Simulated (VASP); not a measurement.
# ThGa2 (P1) in VASP: further runs, part 2 of 2

VASP 6.6.1. The steps go on from the part before.

**4. Single point, LDA**

INCAR

```
PREC     = Accurate       # precision mode
ENCUT    = 520            # plane-wave cutoff, eV
EDIFF    = 1E-6           # SCF threshold, eV
ISMEAR   = -1             # smearing method
SIGMA    = 0.08           # smearing width, eV
LREAL    = False          # projectors in reciprocal space
LASPH    = True           # aspherical terms in the spheres
NELM     = 100            # most SCF steps
ALGO     = Normal         # electronic algorithm
ISIF     = 2              # what is computed and relaxed
LWAVE    = False          # write WAVECAR
LCHARG   = False          # write CHGCAR
GGA      = CA             # functional
NBANDS   = 26             # bands
```

KPOINTS

```
regular mesh
0
Gamma
  5 5 5
```

POSCAR

```
ThGa2
1.0
    4.2490000000      0.0000000000      0.0000000000
   -2.1245000000      3.6797419407      0.0000000000
    0.0000000000      0.0000000000      4.2530000000
Th Ga
1 2
Direct
    0.0132433048      0.0151418227      0.0039797790
    0.3320108304      0.6446514561      0.5235671291
    0.6239151278      0.3049561676      0.4631878674
```

Potentials or basis: VASP PAW LDA potentials, release 64 (Th, Ga_d).

Command:

```bash
$ cat potpaw_LDA.64/Th/POTCAR potpaw_LDA.64/Ga_d/POTCAR > POTCAR
$ mpirun -np 1 vasp_std > vasp.out
```

OUTCAR:

```text
PREC = Accurate
   ENCUT = 520
   EDIFF = 1E-6
   ISMEAR = -1
   LREAL = False
   LASPH = True
   NELM = 100
   ISIF = 2
   GGA = CA

 ion  position               nearest neighbor table
   1  0.013  0.015  0.004-   3 2.98   2 3.09   3 3.18   2 3.20   3 3.22   2 3.24   2 3.26   3 3.27
                             2 3.34   2 3.37
   2  0.332  0.645  0.524-   3 2.34   3 2.45   3 2.62   1 3.09   1 3.20   1 3.24   1 3.26   1 3.34
                             1 3.37
   3  0.624  0.305  0.463-   2 2.34   2 2.45   2 2.62   1 2.98   1 3.18   1 3.22   1 3.27

  LATTYP: Found a hexagonal cell.
[... 886 lines left out ...]
     26       8.9076      0.00000

 [... further k-points ...]
[... 5 lines left out ...]
  --------------------------------------------------------------------------------------
  -------------------------------------------------------------------------------------
  Total       -1.2962224     -1.3704406     -1.4108803     -0.5087012      0.1779087      0.1262566
  in kB      -31.2313407    -33.0195622    -33.9939226    -12.2567078      4.2865549      3.0420415
  external PRESSURE =     -32.7482752 kB  Pullay stress =       0.0000000 kB

 VOLUME and BASIS-vectors are now :
 -----------------------------------------------------------------------------
  energy-cutoff  :      520.00
  volume of cell :       66.50
      direct lattice vectors                 reciprocal lattice vectors
     4.249000000  0.000000000  0.000000000     0.235349494  0.135879094  0.000000000
    -2.124500000  3.679741941  0.000000000     0.000000000  0.271758187  0.000000000
     0.000000000  0.000000000  4.253000000     0.000000000  0.000000000  0.235128145

 POSITION                                       TOTAL-FORCE (eV/Angst)
 -----------------------------------------------------------------------------------
      0.02410      0.05572      0.01693        -0.447374     -0.791372     -0.298274
      0.04115      2.37215      2.22673        -1.056324      0.455816      0.136743
      2.00314      1.12216      1.96994         1.503698      0.335556      0.161531
 -----------------------------------------------------------------------------------
    total drift:                                0.000218      0.000409      0.000256

  FREE ENERGIE OF THE ION-ELECTRON SYSTEM (eV)
  ---------------------------------------------------
  free  energy   TOTEN  =       -17.2181291054 eV

  energy  without entropy=      -17.1994833024  energy(sigma->0) =      -17.20880620
```

OSZICAR:

```text
N       E                     dE             d eps       ncg     rms          rms(c)
DAV:   1     0.312746288582E+03    0.31275E+03   -0.18477E+04  3296   0.236E+03
DAV:   2     0.317194261927E+02   -0.28103E+03   -0.27301E+03  3484   0.478E+02
DAV:   3    -0.158077113351E+02   -0.47527E+02   -0.46378E+02  4186   0.152E+02
DAV:   4    -0.186299103767E+02   -0.28222E+01   -0.28172E+01  5378   0.363E+01
DAV:   5    -0.187047988096E+02   -0.74888E-01   -0.74840E-01  5032   0.481E+00    0.280E+01
DAV:   6    -0.173978282993E+02    0.13070E+01   -0.27269E+00  5256   0.981E+00    0.187E+01
DAV:   7    -0.173081181749E+02    0.89710E-01   -0.34314E+00  5308   0.966E+00    0.831E+00
DAV:   8    -0.172198065529E+02    0.88312E-01   -0.81428E-01  4792   0.480E+00    0.299E+00
DAV:   9    -0.172426621487E+02   -0.22856E-01   -0.12563E-01  5152   0.294E+00    0.228E+00
DAV:  10    -0.172189431155E+02    0.23719E-01   -0.77079E-02  4436   0.187E+00    0.110E+00
DAV:  11    -0.172181268233E+02    0.81629E-03   -0.20708E-02  5728   0.100E+00    0.104E+00
DAV:  12    -0.172181349236E+02   -0.81003E-05   -0.86198E-04  4338   0.352E-01    0.343E-01
DAV:  13    -0.172181347227E+02    0.20090E-06   -0.59947E-05  5924   0.535E-02    0.191E-01
DAV:  14    -0.172181288740E+02    0.58486E-05   -0.33726E-05  5324   0.575E-02    0.223E-02
DAV:  15    -0.172181291054E+02   -0.23133E-06   -0.24786E-06  3922   0.201E-02
   1 F= -.17218129E+02 E0= -.17208806E+02  d E =-.186458E-01
```

stdout:

```text
POSCAR found type information on POSCAR ThGa
 POSCAR found :  2 types and       3 ions
 scaLAPACK will be used
 LDA part: xc-table for (Slater(with rela. corr.)+CA(PZ))
 , standard interpolation
 POSCAR, INCAR and KPOINTS ok, starting setup
 FFT: planning ... GRIDC
 FFT: planning ... GRID_SOFT
 FFT: planning ... GRID
 WAVECAR not read
 entering main loop
```

Run time: 39 s. Hardware: 1 thread of Intel Xeon Platinum 8559C (Emerald Rapids), shared host; peak memory 0.24 GiB.

What came out:

```
Free energy            : -17.2181 eV
Pressure               : -3.3 GPa
Largest force          : 1.549 eV/Å
Band gap on the k mesh : none (metal or under the smearing width)
```

Forces in eV/Å, atoms in the order of the input:
```
Th  -0.447 -0.791 -0.298
Ga  -1.056  0.456  0.137
Ga   1.504  0.336  0.162
```

Levels at points of the mesh, in eV from the Fermi level:
| k point | band 16 | band 17 | band 18 | band 19 | band 20 | band 21 | band 22 | band 23 |
| --- | --- | --- | --- | --- | --- | --- | --- | --- |
| (0.00, 0.00, 0.00) | -1.72 | -1.30 | -1.23 | -0.77 | -0.06 | 1.12 | 1.40 | 1.77 |

Caveat: spin-orbit coupling is left out, which moves the levels of the heavy elements; forces of over 1 eV/Å show positions far from the minimum, so gaps and moduli don't describe the material at rest.

**5. Molecular dynamics, LDA**

INCAR

```
SYSTEM = ThGa2
PREC = Accurate
ENCUT = 520
EDIFF = 1E-5
ISMEAR = -1
SIGMA = 0.08
LREAL = .FALSE.
LASPH = .TRUE.
NELM = 100
ALGO = Normal
ISIF = 2
LWAVE = .FALSE.
LCHARG = .FALSE.
GGA = CA
NBANDS = 26
IBRION = 0
NSW = 15
POTIM = 3.0
TEBEG = 1200.0
TEEND = 1200.0
ISYM = 0
NELMIN = 4
RANDOM_SEED = 835471 0 0
MDALGO = 1
ANDERSEN_PROB = 0.0
```

KPOINTS

```
regular mesh
0
G
  5 5 5
  0 0 0
```

POSCAR

```
ThGa2
1.0
    4.2490000000      0.0000000000      0.0000000000
   -2.1245000000      3.6797419407      0.0000000000
    0.0000000000      0.0000000000      4.2530000000
Th Ga
1 2
Direct
    0.0000000000      0.0000000000      0.0000000000
    0.3333333333      0.6666666667      0.5000000000
    0.6666666667      0.3333333333      0.5000000000
```

Command:

```bash
$ cat potpaw_LDA.64/Th/POTCAR potpaw_LDA.64/Ga_d/POTCAR > POTCAR
$ mpirun -np 1 vasp_std > vasp.out
```

Run time: 3.2 min. Hardware: 1 thread of Intel Xeon Platinum 8559C (Emerald Rapids), shared host; peak memory 0.34 GiB.

Step by step:
```
step  potential energy change (eV)  largest force (eV/Å)  pressure (GPa)  volume (Å³)  temperature (K)
   1                        0.0000                0.0001           -4.82        66.50             1200
   2                        0.0016                0.1010           -4.81        66.50             1194
   3                        0.0063                0.2137           -4.79        66.50             1176
   4                        0.0140                0.3236           -4.69        66.50             1146
   5                        0.0245                0.4322           -4.66        66.50             1106
   6                        0.0376                0.5405           -4.57        66.50             1056
   7                        0.0526                0.6484           -4.40        66.50              999
   8                        0.0693                0.7564           -4.18        66.50              935
   9                        0.0870                0.8603           -4.12        66.50              866
  10                        0.1053                0.9629           -3.94        66.50              796
  11                        0.1235                1.0601           -3.80        66.50              726
  12                        0.1412                1.1536           -3.59        66.50              658
  13                        0.1580                1.2403           -3.45        66.50              593
  14                        0.1736                1.3208           -3.25        66.50              532
  15                        0.1878                1.3930           -3.13        66.50              478
```

Caveat: spin-orbit coupling is left out, which moves the levels of the heavy elements.
